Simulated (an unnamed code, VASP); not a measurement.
# B2Ru: VASP beside the unnamed code

One calculation is typed for both programs; each brings its own data sets. How far apart do they land? The structure shown comes from an earlier run, which isn't shown and may have moved the atoms alone.

Calculated with the unnamed code; plane waves, with VASP 6.6.1 beside it; PBEsol.

**1. The starting structure**

It takes space group Pmmn (No. 59, orthorhombic). The conventional cell has a = 2.851 Å, b = 4.624 Å, c = 4.024 Å, α = 90.00°, β = 90.00°, γ = 90.00°. B has 3 B at 1.81 to 1.87 Å and 4 Ru at 2.16 to 2.26 Å nearest. Nearest to Ru lie 8 B at 2.16 to 2.26 Å. Farther neighbours are not listed.

As a file:

```cif
data_structure
_symmetry_space_group_name_H-M 'P 1'
_symmetry_Int_Tables_number 1
_cell_length_a 2.8507
_cell_length_b 4.6243
_cell_length_c 4.0241
_cell_angle_alpha 90.000
_cell_angle_beta 90.000
_cell_angle_gamma 90.000
_cell_volume 53.05
loop_
_atom_site_label
_atom_site_type_symbol
_atom_site_fract_x
_atom_site_fract_y
_atom_site_fract_z
_atom_site_occupancy
B1 B 0.00000 0.80403 0.36249 1
B2 B 0.00000 0.19597 0.36249 1
B3 B 0.50000 0.30403 0.63751 1
B4 B 0.50000 0.69597 0.63751 1
Ru5 Ru 0.00000 0.00000 0.84852 1
Ru6 Ru 0.50000 0.50000 0.15148 1
```

**2. The unnamed code: elastic constants, PBEsol**

The unnamed code runs on its default PAW (the set named soft_2) files.

Elastic constants are differences of stresses under small strains, so they test the stress and the mesh.

The input, input.yaml:

```yaml
crystal:
  lattice:
    - [2.850692438, 0.0, 0.0]
    - [0.0, 4.6242633364, 0.0]
    - [0.0, 0.0, 4.02412501]
  atoms:
    - { symbol: B, position: [0.0, 0.8040237153, 0.3624974524] }
    - { symbol: B, position: [0.0, 0.1959762847, 0.3624974524] }
    - { symbol: B, position: [0.5, 0.3040237153, 0.6375025476] }
    - { symbol: B, position: [0.5, 0.6959762847, 0.6375025476] }
    - { symbol: Ru, position: [0.0, 0.0, 0.8485277094] }
    - { symbol: Ru, position: [0.5, 0.5, 0.1514722906] }
kpoints:
  mp_grid: { grid: [10, 6, 8] }
hamiltonian:
  xc: pbesol
scf:
  occupations: { method: gaussian, width: 0.1 }
output:
  forces: true
  stress: true
  eigenvalues: true
elastic:
  mode: relaxed_ion
  stencil: two_point
```

The run is started by

```sh
$ dft run input.yaml --threads 8 --pin off --max-ram 16384MiB --backend cpu --events-out ev --progress --plain --runs-dir out
```

Numbers of over 12 decimals in the logs are rounded to 6 here.

Log:

```text
Engine: dft, aarch64-unknown-linux-gnu
Pseudopotentials: kind: paw
Pseudopotential: B, paw, valence charge 3, recommended cutoff 420 eV (normal), B.paw
Pseudopotential: Ru, paw, valence charge 16, recommended cutoff 420 eV (normal), Ru.paw
Functional definition: PBEsol
  exchange = pbesol_x
  correlation = pbesol_c
Crystal: 6 atoms, lattice volume = 53.047 Å³
Basis set: ecut = 420 eV, 1043 PW (Γ), exchange–correlation on 40×64×54 points (8 copies of the dense FFT grid, shifted against one another)
Bands: 28, of which v1, the nominal top of the filled ones, is band 22 counted from 1 (21 counted from 0)
Symmetry: 8 space group operations
Space group: Pmmn (ITA 59), of the structure as read, at distance tolerance 3.8e-5 Å
k-points: 120 of 480
Non-local potential: B, projectors of the file, l = 0: 2, l = 1: 2, l = 2: 1
Non-local potential: Ru, projectors of the file, l = 0: 3, l = 1: 2, l = 2: 2, l = 3: 1
PAW form: soft (Blöchl's): semilocal exchange-correlation on the pseudo side does not see the compensation charge
PAW frozen core: B, regenerated for the run's functional, and the local potential with it (the file was generated under x = pbe(κ = 0.804, μ = 0.219515), c = pbe(β = 0.066725))
PAW frozen core: Ru, regenerated for the run's functional, and the local potential with it (the file was generated under x = pbe(κ = 0.804, μ = 0.219515), c = pbe(β = 0.066725))
PAW one-centre angular grid: B, 110 points (default); XC on 64 Gauss nodes
PAW one-centre angular grid: Ru, 590 points (default); XC on 64 Gauss nodes
Initial density: superposition of atomic densities (neutral atoms: chi_scale 0, normalization atom), corrected by the library's trained network
Initial wavefunctions: pseudopotential atomic-orbital guess
Functional: x = pbesol(κ = 0.804, μ = 0.123457), c = pbesol(β = 0.046)
SCF iter   1: F=—  HF=-12245.607854 eV  |F-HF|=—  |Δ(HF+E_count)|=         —  Δρ=7.90e-3  dr2=2.06e-2  ethr=1.77e-3  ⟨swp⟩=5.6  Hψ=14075  notcnv=0
preconditioner: auto → Kerker (q_TF=auto, 2.645 Å⁻¹)  [metal: Δε(μ)=0.009 eV  Ē_g=8.485 eV  σ=0.100 eV  W_gap=0.05  n_scr=14 (ndim 8)  ℏωp=27.0 eV  f_vac=0.000  D(μ)=1.42/eV (n_scr^D=8)]
SCF iter   2: F=—  HF=-12245.604283 eV  |F-HF|=—  |Δ(HF+E_count)|=   3.57e-3  Δρ=4.28e-3  dr2=7.59e-3  ethr=4.68e-5  ⟨swp⟩=1.8  Hψ=4807  notcnv=0
SCF iter   3: F=—  HF=-12245.602208 eV  |F-HF|=—  |Δ(HF+E_count)|=   2.08e-3  Δρ=5.58e-4  dr2=2.10e-4  ethr=1.72e-5  ⟨swp⟩=2.4  Hψ=5173  notcnv=0
SCF iter   4: F=—  HF=-12245.602157 eV  |F-HF|=—  |Δ(HF+E_count)|=   5.09e-5  Δρ=1.25e-4  dr2=5.38e-6  ethr=4.77e-7  ⟨swp⟩=2.1  Hψ=5223  notcnv=0
SCF iter   5: F=—  HF=-12245.602218 eV  |F-HF|=—  |Δ(HF+E_count)|=   6.14e-5  Δρ=3.65e-5  dr2=6.81e-7  ethr=1.22e-8  ⟨swp⟩=2.2  Hψ=5219  notcnv=0
SCF iter   6: F=—  HF=-12245.602217 eV  |F-HF|=—  |Δ(HF+E_count)|=   1.15e-6  Δρ=1.11e-5  dr2=7.44e-8  ethr=1.55e-9  ⟨swp⟩=2.5  Hψ=5106  notcnv=0
SCF iter   7: F=—  HF=-12245.602217 eV  |F-HF|=—  |Δ(HF+E_count)|=   5.28e-9  Δρ=3.08e-6  dr2=4.67e-9  ethr=1.69e-10  ⟨swp⟩=2.6  Hψ=5309  notcnv=0
SCF iter   8: F=—  HF=-12245.602217 eV  |F-HF|=—  |Δ(HF+E_count)|=  7.17e-10  Δρ=6.90e-7  dr2=1.54e-10  ethr=1.06e-11  ⟨swp⟩=2.0  Hψ=4898  notcnv=0
SCF iter   9: F=—  HF=-12245.602217 eV  |F-HF|=—  |Δ(HF+E_count)|=  2.00e-11  Δρ=2.10e-7  dr2=1.26e-11  ethr=3.50e-13 (applied; sched 1.00e-12)  ⟨swp⟩=2.5  Hψ=5827  notcnv=0
SCF iter  10: F=—  HF=-12245.602217 eV  |F-HF|=—  |Δ(HF+E_count)|=  5.46e-12  Δρ=3.27e-8  dr2=4.92e-13  ethr=2.86e-14 (applied; sched 1.00e-12)  ⟨swp⟩=2.6  Hψ=5423  notcnv=0  defer=160
[...]
SCF 1 converged in 11 iterations: F = -12245.602217 eV  dr2 = 2.21e-14
  greatest PAW one-centre occupation: 0.998 electrons in one spin orbital (limit 2), on the Ru atom at site 5 (counted from 0), in its partial waves of l = 0
relax step   1: F+E_penalty+E_count = -12245.60221724 eV  Δ(F+E_penalty+E_count) = +0.000e0 eV  max|allowed force component| = 4.433e-4 eV/Å  Δτ_max = 0.0000 Å  (11 SCF iters, accepted)
Initial density: handed on by an earlier stage of this run
Initial wavefunctions: pseudopotential atomic-orbital guess (no wavefunctions were taken with the density)
[...]
preconditioner: auto → Kerker (q_TF=auto, 2.645 Å⁻¹)  [metal: Δε(μ)=0.006 eV  Ē_g=8.476 eV  σ=0.100 eV  W_gap=0.04  n_scr=14 (ndim 8)  ℏωp=27.0 eV  f_vac=0.000  D(μ)=1.41/eV (n_scr^D=8)]
[...]
SCF iter   9: F=—  HF=-12245.602098 eV  |F-HF|=—  |Δ(HF+E_count)|=  3.64e-12  Δρ=5.23e-8  dr2=4.14e-13  ethr=2.17e-15 (applied; sched 1.00e-12)  ⟨swp⟩=1.0  Hψ=4480  notcnv=0
iter 10 did not close the SCF: its close was put off for the readings that it lacked (scf_convergence_deferred on its scf_iter line)
SCF iter  10: F=-12245.602098 eV  HF=-12245.602098 eV  |F-HF|=0.00e0  |Δ(HF+E_count)|=  1.82e-12  Δρ=1.92e-9  dr2=1.24e-15  ethr=9.41e-16 (applied; sched 1.00e-12)  ⟨swp⟩=2.2  Hψ=6296  notcnv=0
iter 11 did not close the SCF: its close was put off for the readings that it lacked (scf_convergence_deferred on its scf_iter line)
[...]
E_xc         = -509.834438
  E_vxc        = -633.728747  (∫ρ·V_xc dr)
  E_paw        = -7100.426564  (= ΣΔE_a)
  E_vpaw       = -454.864096  (= ΣTr[D̂ρ^β])
  E_aug_tail   = -0.000439  (compensation charges beyond the density's cutoff)
  E_ewald      = -4379.847962
  E_core_change = 0.565436  (= ΣΔE_core)
  E_smearing   = -0.007064  (= −TS)
  E_closure    = 0.000000  (closes the sum)
  Σ components = -12245.602217   (vs F -12245.602217, Δ=0.00e0)
--- Forces (eV/Å), atoms counted from 1 ---
  atom   1  B      0.00000000    -0.00001882    -0.00001568
  atom   2  B      0.00000000     0.00001882    -0.00001568
  atom   3  B      0.00000000    -0.00001882     0.00001568
  atom   4  B      0.00000000     0.00001882     0.00001568
  atom   5  Ru     0.00000000     0.00000000    -0.00002033
  atom   6  Ru     0.00000000     0.00000000     0.00002033
  max |Σ_I F_I| component: 5.20e-18 eV/Å
--- Stress (GPa, compression-positive) ---
       -0.009544       0.000000       0.000000
        0.000000      -0.005247       0.000000
        0.000000       0.000000      -0.026046
  P = ⅓ Tr σ = -0.0136 GPa (-0.136 kbar)
--- Band table (eV; the first three rows and the last of 120) ---
  k-point 0: bands = [... 18 lower, 14.8394, 15.7175, 16.0956, 16.7143, 17.9339, 19.7539, 21.9883, 22.1384, ... 2 higher]
  k-point 1: bands = [... 18 lower, 14.7095, 15.8331, 16.1336, 16.5798, 18.2776, 19.5428, 21.9815, 22.0053, ... 2 higher]
  k-point 2: bands = [... 18 lower, 14.2796, 15.8694, 16.1094, 16.2170, 18.7238, 19.1599, 20.7600, 22.0760, ... 2 higher]
  k-point 119: bands = [... 18 lower, 14.7116, 14.7116, 15.3653, 15.3653, 18.8510, 18.8510, 18.9871, 18.9871, ... 2 higher]
--- Elastic constants: 6 strain directions × 2 members + reference (group order 8) ---
  dense FFT box of the reference and of every strained cell: 20×32×27
  strains applied: 11, 22, 33, 23, 13, 12; error gains: componentwise 1.00 (the most a stress slope's error grows in a printed constant), spectral 1.00 (1 for all six strains in a standard setting)
  reference relaxed by the batch: 4 steps; max|allowed force component| 4.43e-4 eV/Å at the deck's positions, 2.03e-5 at the last accepted step, 2.03e-5 by the solve of record
  largest displacement 4.1e-5 Å; the constants are those of the deck's cell at these positions:
  atoms:
    - { symbol: B, position: [0, 0.804030, 0.362490] }
    - { symbol: B, position: [0, 0.195970, 0.362490] }
    - { symbol: B, position: [0.5, 0.304030, 0.637510] }
    - { symbol: B, position: [0.5, 0.695970, 0.637510] }
    - { symbol: Ru, position: [0, 0, 0.848523] }
    - { symbol: Ru, position: [0.5, 0.5, 0.151477] }
  C = ∂σ_k/∂η_j (tension-positive GPa; Voigt order 11 22 33 23 13 12):
       474.322    205.671    136.685      0.000      0.000      0.000
       205.579    540.109    159.193      0.000      0.000      0.000
       136.617    159.222    740.630      0.000      0.000      0.000
         0.000      0.000      0.000    220.006      0.000      0.000
         0.000      0.000      0.000      0.000     92.757      0.000
         0.000      0.000      0.000      0.000      0.000    176.971
  reference stress σ⁰ (GPa):      0.010      0.005      0.026     -0.000     -0.000     -0.000
  C* (energy form; C + prestress term) asymmetry max|C*_kj − C*_jk| = 9.652e-2 GPa — a small one proves nothing (zero by symmetry where the batch's group is 432, −43m or m−3m); a large one is finite-difference/SCF noise where every solve meets its electron count
  moduli (Voigt/Reuss/Hill, GPa): K = 306.45/300.65/303.55   G = 181.52/159.02/170.27   E = 430.34   ν = 0.264
  mechanically stable: yes (min eigenvalue of sym C = 92.76 GPa)
  strain η (Voigt 11):  stress-route row diagonal C_11 = 474.32 GPa, energy-path curvature d²(F+E_count+ΔE)/dδ²/Ω₀ = 474.55 GPa
         δ    σ_11 (GPa)             F (eV)   n_scf  n_hpsi   n_pw
    -2.000e-3      -0.9472      -12245.6019045      14   71785   1049   relax 4 steps, max|allowed force component| 3.10e-7 eV/Å
     2.000e-3       0.9501      -12245.6018915      14   70329   1056   relax 3 steps, max|allowed force component| 3.89e-5 eV/Å
  strain η (Voigt 22):  stress-route row diagonal C_22 = 540.11 GPa, energy-path curvature d²(F+E_count+ΔE)/dδ²/Ω₀ = 540.25 GPa
         δ    σ_22 (GPa)             F (eV)   n_scf  n_hpsi   n_pw
    -2.000e-3      -1.0793      -12245.6018432      14   70871   1052   relax 4 steps, max|allowed force component| 6.36e-7 eV/Å
     2.000e-3       1.0812      -12245.6018660      14   71264   1058   relax 3 steps, max|allowed force component| 1.05e-6 eV/Å
  strain η (Voigt 33):  stress-route row diagonal C_33 = 740.63 GPa, energy-path curvature d²(F+E_count+ΔE)/dδ²/Ω₀ = 740.70 GPa
         δ    σ_33 (GPa)             F (eV)   n_scf  n_hpsi   n_pw
    -2.000e-3      -1.4661      -12245.6017396      14   70602   1052   relax 4 steps, max|allowed force component| 7.32e-6 eV/Å
     2.000e-3       1.4964      -12245.6017104      14   71368   1052   relax 3 steps, max|allowed force component| 2.60e-6 eV/Å
  strain η (Voigt 23):  stress-route row diagonal C_44 = 220.01 GPa, energy-path curvature d²(F+E_count+ΔE)/dδ²/Ω₀ = 220.06 GPa
         δ    σ_23 (GPa)             F (eV)   n_scf  n_hpsi   n_pw
    -2.000e-3      -0.4400      -12245.6020750      14   92499   1052   relax 6 steps, max|allowed force component| 5.06e-7 eV/Å
     2.000e-3       0.4400      -12245.6020750      14   92551   1052   relax 5 steps, max|allowed force component| 2.72e-5 eV/Å
  strain η (Voigt 13):  stress-route row diagonal C_55 = 92.76 GPa, energy-path curvature d²(F+E_count+ΔE)/dδ²/Ω₀ = 92.80 GPa
         δ    σ_13 (GPa)             F (eV)   n_scf  n_hpsi   n_pw
    -2.000e-3      -0.1855      -12245.6021556      14  102989   1052   relax 4 steps, max|allowed force component| 2.71e-5 eV/Å
     2.000e-3       0.1855      -12245.6021556      14   99870   1052   relax 3 steps, max|allowed force component| 3.52e-5 eV/Å
  strain η (Voigt 12):  stress-route row diagonal C_66 = 176.97 GPa, energy-path curvature d²(F+E_count+ΔE)/dδ²/Ω₀ = 176.96 GPa
         δ    σ_12 (GPa)             F (eV)   n_scf  n_hpsi   n_pw
    -2.000e-3      -0.3539      -12245.6020983      14   95105   1052   relax 3 steps, max|allowed force component| 5.49e-6 eV/Å
     2.000e-3       0.3539      -12245.6020983      14   95109   1052   relax 3 steps, max|allowed force component| 5.77e-6 eV/Å
[key lines of the parts left out:]
SCF converged after 14 iterations
Free energy (F): -12245.602217 eV
Fermi energy:    17.937945 eV
```

Wall time 1.9 min (8 threads of Arm Neoverse V1, shared host); peak memory 0.61 GiB.

Reading the cycles: dr2 is the Hartree energy of the density residual (eV), the measure of convergence; HF is the Harris–Foulkes estimate of the energy, which meets the free energy F at convergence.

(Part 1 of 2 ends here.)

[Lines on the potential files, build, host, timing and source positions are cut from VASP's logs without a mark.]

[Logs are printed without paths, hosts, clocks, repeated set-up lines and the standing remarks that a program may print on its own settings, such as how far it seeks lower states.]

[Hosts, paths, dates, database ids (printed as entryN), source tags and the programs' standing remarks are cut or masked in the printed files.]

[VASP runs that did not converge can be left out without a line of their own.]
